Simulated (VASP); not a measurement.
# Li6PS5I (F-43m) in VASP: a series of runs

Aim: see how the results for Li6PS5I move with the level of theory and the settings. Levels: PBE, r2SCAN. Tasks: electric field gradients.

All numbers are computed with VASP 6.6.1; they aren't measurements. Logs are shortened: lines on timing, memory, paths and dates and some standing lists are left out, and cuts for length are marked.

## 1. Starting point

Symmetry: F-43m, No. 216, cubic system. The conventional cell has a = 10.353 Å, b = 10.353 Å, c = 10.353 Å, α = 90.00°, β = 90.00°, γ = 90.00°. Li (site symmetry 2mm) is surrounded by 3 S at 2.35 to 2.44 Å. Around P (site symmetry -43m) lie 4 S at 2.06 Å. S (site symmetry 3m) is surrounded by 1 P at 2.06 Å. S (site symmetry -43m) is surrounded by 6 Li at 2.35 Å. I (site symmetry -43m) has 12 Li at 3.67 Å as nearest neighbours.

The cell comes from a database or a generator and needn't be the stable form of this composition.

## 2. Electric field gradients, PBE

The input, INCAR:

```
SYSTEM = Li6PS5I
  PREC = Accurate
  ENCUT = 520
  EDIFF = 1E-8
  ISMEAR = -1
  SIGMA = 0.02
  LREAL = .FALSE.
  LASPH = .TRUE.
  NELM = 100
  ALGO = Normal
  ISIF = 2
  LWAVE = .FALSE.
  LCHARG = .FALSE.
  GGA = PE
  LEFG = .TRUE.
  NBANDS = 42
```

The input, KPOINTS:

```
Automatic mesh
0
G
  5 5 5
  0 0 0
```

The input, POSCAR:

```
Li6PS5I
1.0
    0.0000000000      5.1765250000      5.1765250000
    5.1765250000      0.0000000000      5.1765250000
    5.1765250000      5.1765250000      0.0000000000
Li P S I
6 1 5 1
Direct
    0.9767130000      0.5232870000      0.9767130000
    0.5232870000      0.9767130000      0.5232870000
    0.9767130000      0.9767130000      0.5232870000
    0.5232870000      0.5232870000      0.9767130000
    0.9767130000      0.5232870000      0.5232870000
    0.5232870000      0.9767130000      0.9767130000
    0.5000000000      0.5000000000      0.5000000000
    0.3851936667      0.3851936667      0.8444190000
    0.3851936667      0.3851936667      0.3851936667
    0.8444190000      0.3851936667      0.3851936667
    0.3851936667      0.8444190000      0.3851936667
    0.7500000000      0.7500000000      0.7500000000
    0.0000000000      0.0000000000      0.0000000000
```

Potentials or basis: VASP PAW PBE potentials, release 64 (Li_sv, P, S, I).

Launch:

```bash
$ cat potpaw_PBE.64/Li_sv/POTCAR potpaw_PBE.64/P/POTCAR potpaw_PBE.64/S/POTCAR potpaw_PBE.64/I/POTCAR > POTCAR
$ mpirun -np 1 vasp_std > vasp.out
```

OUTCAR:

```text
SYSTEM = Li6PS5I
   PREC = Accurate
   ENCUT = 520
   EDIFF = 1E-8
   ISMEAR = -1
   LREAL = .FALSE.
   LASPH = .TRUE.
   NELM = 100
   ISIF = 2
   GGA = PE

 ion  position               nearest neighbor table
   1  0.977  0.523  0.977-  12 2.35  10 2.44   8 2.44
   2  0.523  0.977  0.523-  12 2.35  11 2.44   9 2.44
   3  0.977  0.977  0.523-  12 2.35  11 2.44  10 2.44
   4  0.523  0.523  0.977-  12 2.35   8 2.44   9 2.44
   5  0.977  0.523  0.523-  12 2.35  10 2.44   9 2.44
   6  0.523  0.977  0.977-  12 2.35  11 2.44   8 2.44
   7  0.500  0.500  0.500-   9 2.06   8 2.06  10 2.06  11 2.06
   8  0.385  0.385  0.844-   7 2.06   4 2.44   6 2.44   1 2.44
   9  0.385  0.385  0.385-   7 2.06   4 2.44   5 2.44   2 2.44
  10  0.844  0.385  0.385-   7 2.06   5 2.44   1 2.44   3 2.44
  11  0.385  0.844  0.385-   7 2.06   2 2.44   6 2.44   3 2.44
  12  0.750  0.750  0.750-   1 2.35   2 2.35   3 2.35   4 2.35   5 2.35   6 2.35
  13  0.000  0.000  0.000-

  LATTYP: Found a face centered cubic cell.
 ALAT       =    10.3530500000

  Lattice vectors:

 A1 = (   0.0000000000,   5.1765250000,   5.1765250000)
 A2 = (   5.1765250000,   0.0000000000,   5.1765250000)
 A3 = (   5.1765250000,   5.1765250000,   0.0000000000)

Analysis of symmetry for initial positions (statically):
=====================================================================
 Subroutine PRICEL returns:
 Original cell was already a primitive cell.

 Routine SETGRP: Setting up the symmetry group for a
 face centered cubic supercell.

 Subroutine GETGRP returns: Found 24 space group operations
 (whereof 24 operations were pure point group operations)
 out of a pool of 48 trial point group operations.

The static configuration has the point symmetry T_d .

Analysis of symmetry for dynamics (positions and initial velocities):
=====================================================================
 Subroutine PRICEL returns:
 Original cell was already a primitive cell.

 Routine SETGRP: Setting up the symmetry group for a
 face centered cubic supercell.

 Subroutine GETGRP returns: Found 24 space group operations
 (whereof 24 operations were pure point group operations)
 out of a pool of 48 trial point group operations.

The dynamic configuration has the point symmetry T_d .

 Subroutine INISYM returns: Found 24 space group operations
 (whereof 24 operations are pure point group operations),
 and found     1 'primitive' translations

----------------------------------------------------------------------------------------

                                     Primitive cell

  volume of cell :     277.4246

  direct lattice vectors                    reciprocal lattice vectors
     0.000000000  5.176525000  5.176525000    -0.096589894  0.096589894  0.096589894
     5.176525000  0.000000000  5.176525000     0.096589894 -0.096589894  0.096589894
     5.176525000  5.176525000  0.000000000     0.096589894  0.096589894 -0.096589894

  length of vectors
     7.320711861  7.320711861  7.320711861     0.167298604  0.167298604  0.167298604

  position of ions in fractional coordinates (direct lattice)
     0.976713000  0.523287000  0.976713000
     0.523287000  0.976713000  0.523287000
     0.976713000  0.976713000  0.523287000
     0.523287000  0.523287000  0.976713000
     0.976713000  0.523287000  0.523287000
     0.523287000  0.976713000  0.976713000
     0.500000000  0.500000000  0.500000000
     0.385193667  0.385193667  0.844419000
     0.385193667  0.385193667  0.385193667
     0.844419000  0.385193667  0.385193667
     0.385193667  0.844419000  0.385193667
     0.750000000  0.750000000  0.750000000
     0.000000000  0.000000000  0.000000000

  ion indices of the primitive-cell ions
   primitive index   ion index
                 1           1
                 2           2
                 3           3
                 4           4
                 5           5
                 6           6
                 7           7
                 8           8
                 9           9
                10          10
                11          11
                12          12
                13          13

----------------------------------------------------------------------------------------

 KPOINTS: Automatic mesh

Automatic generation of k-mesh.
 Grid dimensions read from file:
 generate k-points for:    5    5    5

[... 48 lines left out ...]
   EDIFF  = 0.1E-07   stopping-criterion for ELM
   LREAL  =      F    real-space projection
   EDIFFG = 0.1E-06   stopping-criterion for IOM
   NSW    =      0    number of steps for IOM
   IBRION =     -1    ionic relax: 0-MD 1-quasi-New 2-CG
   NFREE  =      0    steps in history (QN), initial steepest desc. (CG)
   ISIF   =      2    stress and relaxation
   ISYM   =      2    0-nonsym 1-usesym 2-fastsym
   POTIM  = 0.5000    time-step for ionic-motion
   TEBEG  =    0.0;   TEEND  =   0.0 temperature during run
   PSTRESS=    0.0 pullay stress
   NELECT =      60.0000    total number of electrons
   NUPDOWN=      -1.0000    fix difference up-down
   EMIN   =  10.00;   EMAX   =-10.00  energy-range for DOS
   EFERMI =   0.00;   METHOD = LEGACY
   ISMEAR =    -1;   SIGMA  =   0.02  broadening in eV -4-tet -1-fermi 0-gaus
   EFERMI_NEDOS =   21; number of points for ismear=-14 and -15
   IALGO  =     38    algorithm
   IMIX   =      4    mixing-type and parameters
     AMIX     =   0.40;   BMIX     =  1.00
     AMIX_MAG =   1.60;   BMIX_MAG =  1.00
  volume/ion in A,a.u.               =      21.34       144.01
  Fermi-wavevector in a.u.,A,eV,Ry     =   0.982676  1.856988 13.138490  0.965652
  Thomas-Fermi vector in A             =   2.113776
   LORBIT       =      0    0 simple, 1 ext, 2 COOP (PROOUT), +10 PAW based schemes
   GGA     = PE    functional components
   LHFCALC =     F    Hartree Fock is set to
   AEXX    =    0.0000 exact exchange contribution
   IVDW    =     0    specifies the selected vdW correction
   LEPSILON=     F    determine dielectric tensor
   LRPA    =     F    only Hartree local field effects (RPA)
 non-spin polarized calculation
  energy-cutoff  :      520.00
  volume of cell :      277.42
 maximum number of plane-waves:      7492
   NGX = 27   NGY = 27   NGZ = 27

 number of electron      60.0000025 magnetization

 Free energy of the ion-electron system (eV)
  ---------------------------------------------------
  ext. energy  EPLUGINS =         0.00000000
  ---------------------------------------------------
  free energy    TOTEN  =       -52.85919593 eV

  energy without entropy =      -52.85919593  energy(sigma->0) =      -52.85919593

 E-fermi :   1.7694     XC(G=0):  -8.0370

 val. band max:        1.2396187984   @ k =  -0.4000   0.4000   0.2000
 cond. band min:       3.2922881847   @ k =   0.0000   0.0000   0.0000
 fundamental gap:      2.0526693863
 Fermi energy:         1.7694088559

 k-point     1 :       0.0000    0.0000    0.0000
  band No.  band energies     occupation
      1     -43.1914      2.00000
      2     -43.1884      2.00000
      3     -43.1884      2.00000
      4     -43.1884      2.00000
      5     -43.1870      2.00000
      6     -43.1870      2.00000
[... 439 lines left out ...]
     41       8.2823      0.00000
     42       8.3641      0.00000

------------------------ aborting loop because EDIFF is reached ----------------------------------------

  FORCE on cell =-STRESS in cart. coord.  units (eV):
  Direction    XX          YY          ZZ          XY          YZ          ZX
  --------------------------------------------------------------------------------------
  -------------------------------------------------------------------------------------
  Total       -0.4188089     -0.4188089     -0.4188089      0.0000000     -0.0000000      0.0000000
  in kB       -2.4186977     -2.4186977     -2.4186977      0.0000000     -0.0000000      0.0000000
  external PRESSURE =      -2.4186977 kB  Pullay stress =       0.0000000 kB

 VOLUME and BASIS-vectors are now :
 -----------------------------------------------------------------------------
  energy-cutoff  :      520.00
  volume of cell :      277.42
      direct lattice vectors                 reciprocal lattice vectors
     0.000000000  5.176525000  5.176525000    -0.096589894  0.096589894  0.096589894
     5.176525000  0.000000000  5.176525000     0.096589894 -0.096589894  0.096589894
     5.176525000  5.176525000  0.000000000     0.096589894  0.096589894 -0.096589894

 POSITION                                       TOTAL-FORCE (eV/Angst)
 -----------------------------------------------------------------------------------
      7.76479     10.11196      7.76479         0.000000     -0.041476      0.000000
      7.76479      5.41762      7.76479         0.000000      0.041476      0.000000
      7.76479      7.76479     10.11196         0.000000      0.000000     -0.041476
      7.76479      7.76479      5.41762         0.000000      0.000000      0.041476
      5.41762      7.76479      7.76479         0.041476      0.000000      0.000000
     10.11196      7.76479      7.76479        -0.041476      0.000000      0.000000
      5.17652      5.17652      5.17652         0.000000      0.000000      0.000000
      6.36512      6.36512      3.98793         0.013876      0.013876     -0.013876
      3.98793      3.98793      3.98793        -0.013876     -0.013876     -0.013876
      3.98793      6.36512      6.36512        -0.013876      0.013876      0.013876
      6.36512      3.98793      6.36512         0.013876     -0.013876      0.013876
      7.76479      7.76479      7.76479         0.000000      0.000000      0.000000
      0.00000      0.00000      0.00000         0.000000      0.000000      0.000000
 -----------------------------------------------------------------------------------
    total drift:                               -0.000001     -0.000001     -0.000000

  FREE ENERGIE OF THE ION-ELECTRON SYSTEM (eV)
  ---------------------------------------------------
  free  energy   TOTEN  =       -52.8591959316 eV

  energy  without entropy=      -52.8591959316  energy(sigma->0) =      -52.85919593

 Electric field gradients (V/A^2)
---------------------------------------------------------------------
 ion       V_xx      V_yy      V_zz      V_xy      V_xz      V_yz
---------------------------------------------------------------------
   1       0.373    -0.747     0.373     0.000     0.739     0.000
   2       0.373    -0.747     0.373     0.000    -0.740     0.000
   3       0.373     0.373    -0.747     0.739     0.000     0.000
   4       0.373     0.373    -0.747    -0.740     0.000     0.000
   5      -0.747     0.373     0.373     0.000     0.000    -0.740
   6      -0.747     0.373     0.373     0.000     0.000     0.739
   7       0.000    -0.000     0.000     0.001     0.001     0.001
   8      -0.000    -0.000     0.000    98.246   -98.246   -98.246
   9      -0.000     0.000     0.000    98.246    98.246    98.246
  10       0.000    -0.000    -0.000   -98.246   -98.246    98.246
  11      -0.000     0.000    -0.000   -98.246    98.246   -98.246
  12      -0.000    -0.000     0.000    -0.000    -0.000    -0.000
  13       0.000     0.000    -0.000     0.001     0.001     0.001
---------------------------------------------------------------------

 Electric field gradients after diagonalization (V/A^2)
 (convention: |V_zz| > |V_xx| > |V_yy|)
----------------------------------------------------------------------
 ion       V_xx      V_yy      V_zz     asymmetry (V_yy - V_xx)/ V_zz
----------------------------------------------------------------------
   1      -0.747    -0.365     1.112       0.343
   2      -0.747    -0.367     1.114       0.341
   3      -0.747    -0.365     1.112       0.343
   4      -0.747    -0.367     1.114       0.341
   5      -0.747    -0.367     1.114       0.341
   6      -0.747    -0.365     1.112       0.343
   7      -0.001    -0.001     0.002       0.000
   8     -98.246   -98.246   196.492       0.000
   9     -98.246   -98.246   196.492       0.000
  10     -98.246   -98.246   196.492       0.000
  11     -98.246   -98.246   196.492       0.000
  12       0.000     0.000    -0.001       0.000
  13      -0.001    -0.001     0.003       0.000
----------------------------------------------------------------------

           NMR quadrupolar parameters

 Cq : quadrupolar parameter    Cq=e*Q*V_zz/h
 eta: asymmetry parameters     (V_yy - V_xx)/ V_zz
 Q  : nuclear electric quadrupole moment in mb (millibarn)
----------------------------------------------------------------------
 ion       Cq(MHz)       eta       Q (mb)
----------------------------------------------------------------------
   1       0.003       0.343       1.000
   2       0.003       0.341       1.000
   3       0.003       0.343       1.000
   4       0.003       0.341       1.000
   5       0.003       0.341       1.000
   6       0.003       0.343       1.000
   7       0.000       0.000       1.000
   8       0.475       0.000       1.000
   9       0.475       0.000       1.000
  10       0.475       0.000       1.000
  11       0.475       0.000       1.000
  12      -0.000       0.000       1.000
  13       0.000       0.000       1.000
----------------------------------------------------------------------
```

Run time: 5.2 min. Hardware: 1 thread of Intel Xeon Platinum 8488C (Sapphire Rapids), shared host; peak memory 0.44 GiB.

Results:

| Quantity | Value |
| --- | --- |
| Free energy | -52.8592 eV |
| Largest force | 0.041 eV/Å |
| Band gap on the k mesh | 2.05 eV, indirect (least direct gap 2.06 eV) |

Forces on the atoms (eV/Å):
```
Li   0.000 -0.041  0.000
Li   0.000  0.041  0.000
Li   0.000  0.000 -0.041
Li   0.000  0.000  0.041
Li   0.041  0.000  0.000
Li  -0.041  0.000  0.000
P    0.000  0.000  0.000
S    0.014  0.014 -0.014
S   -0.014 -0.014 -0.014
S   -0.014  0.014  0.014
S    0.014 -0.014  0.014
S    0.000  0.000  0.000
I    0.000  0.000  0.000
```

Levels at points of the mesh, in eV from the valence-band top:
```tsv
k point	band 27	band 28	band 29	band 30	band 31	band 32	band 33	band 34
(0.00, 0.00, 0.00)	-0.57	-0.01	-0.01	-0.01	2.05	3.89	3.89	3.89
```

Electric field gradients, principal values (V/Å²):
```tsv
atom	Vxx	Vyy	Vzz
1 Li	-0.365	-0.747	1.112
2 Li	-0.367	-0.747	1.114
3 Li	-0.365	-0.747	1.112
4 Li	-0.367	-0.747	1.114
5 Li	-0.367	-0.747	1.114
6 Li	-0.365	-0.747	1.112
7 P	-0.001	-0.001	0.002
8 S	-98.246	-98.246	196.492
9 S	-98.246	-98.246	196.492
10 S	-98.246	-98.246	196.492
11 S	-98.246	-98.246	196.492
12 S	0.000	0.000	-0.001
13 I	-0.001	-0.001	0.003
```

Caveat: the cutoff is under 1.25 times the usual one of these potentials, so pressure, stress and relaxed cells hold a basis-set (Pulay) error; spin-orbit coupling is left out, which moves the levels of the heavy elements; an odd mesh through Γ misses points on the zone boundary, where band edges often lie.

(Part 1 of 2 ends here.)
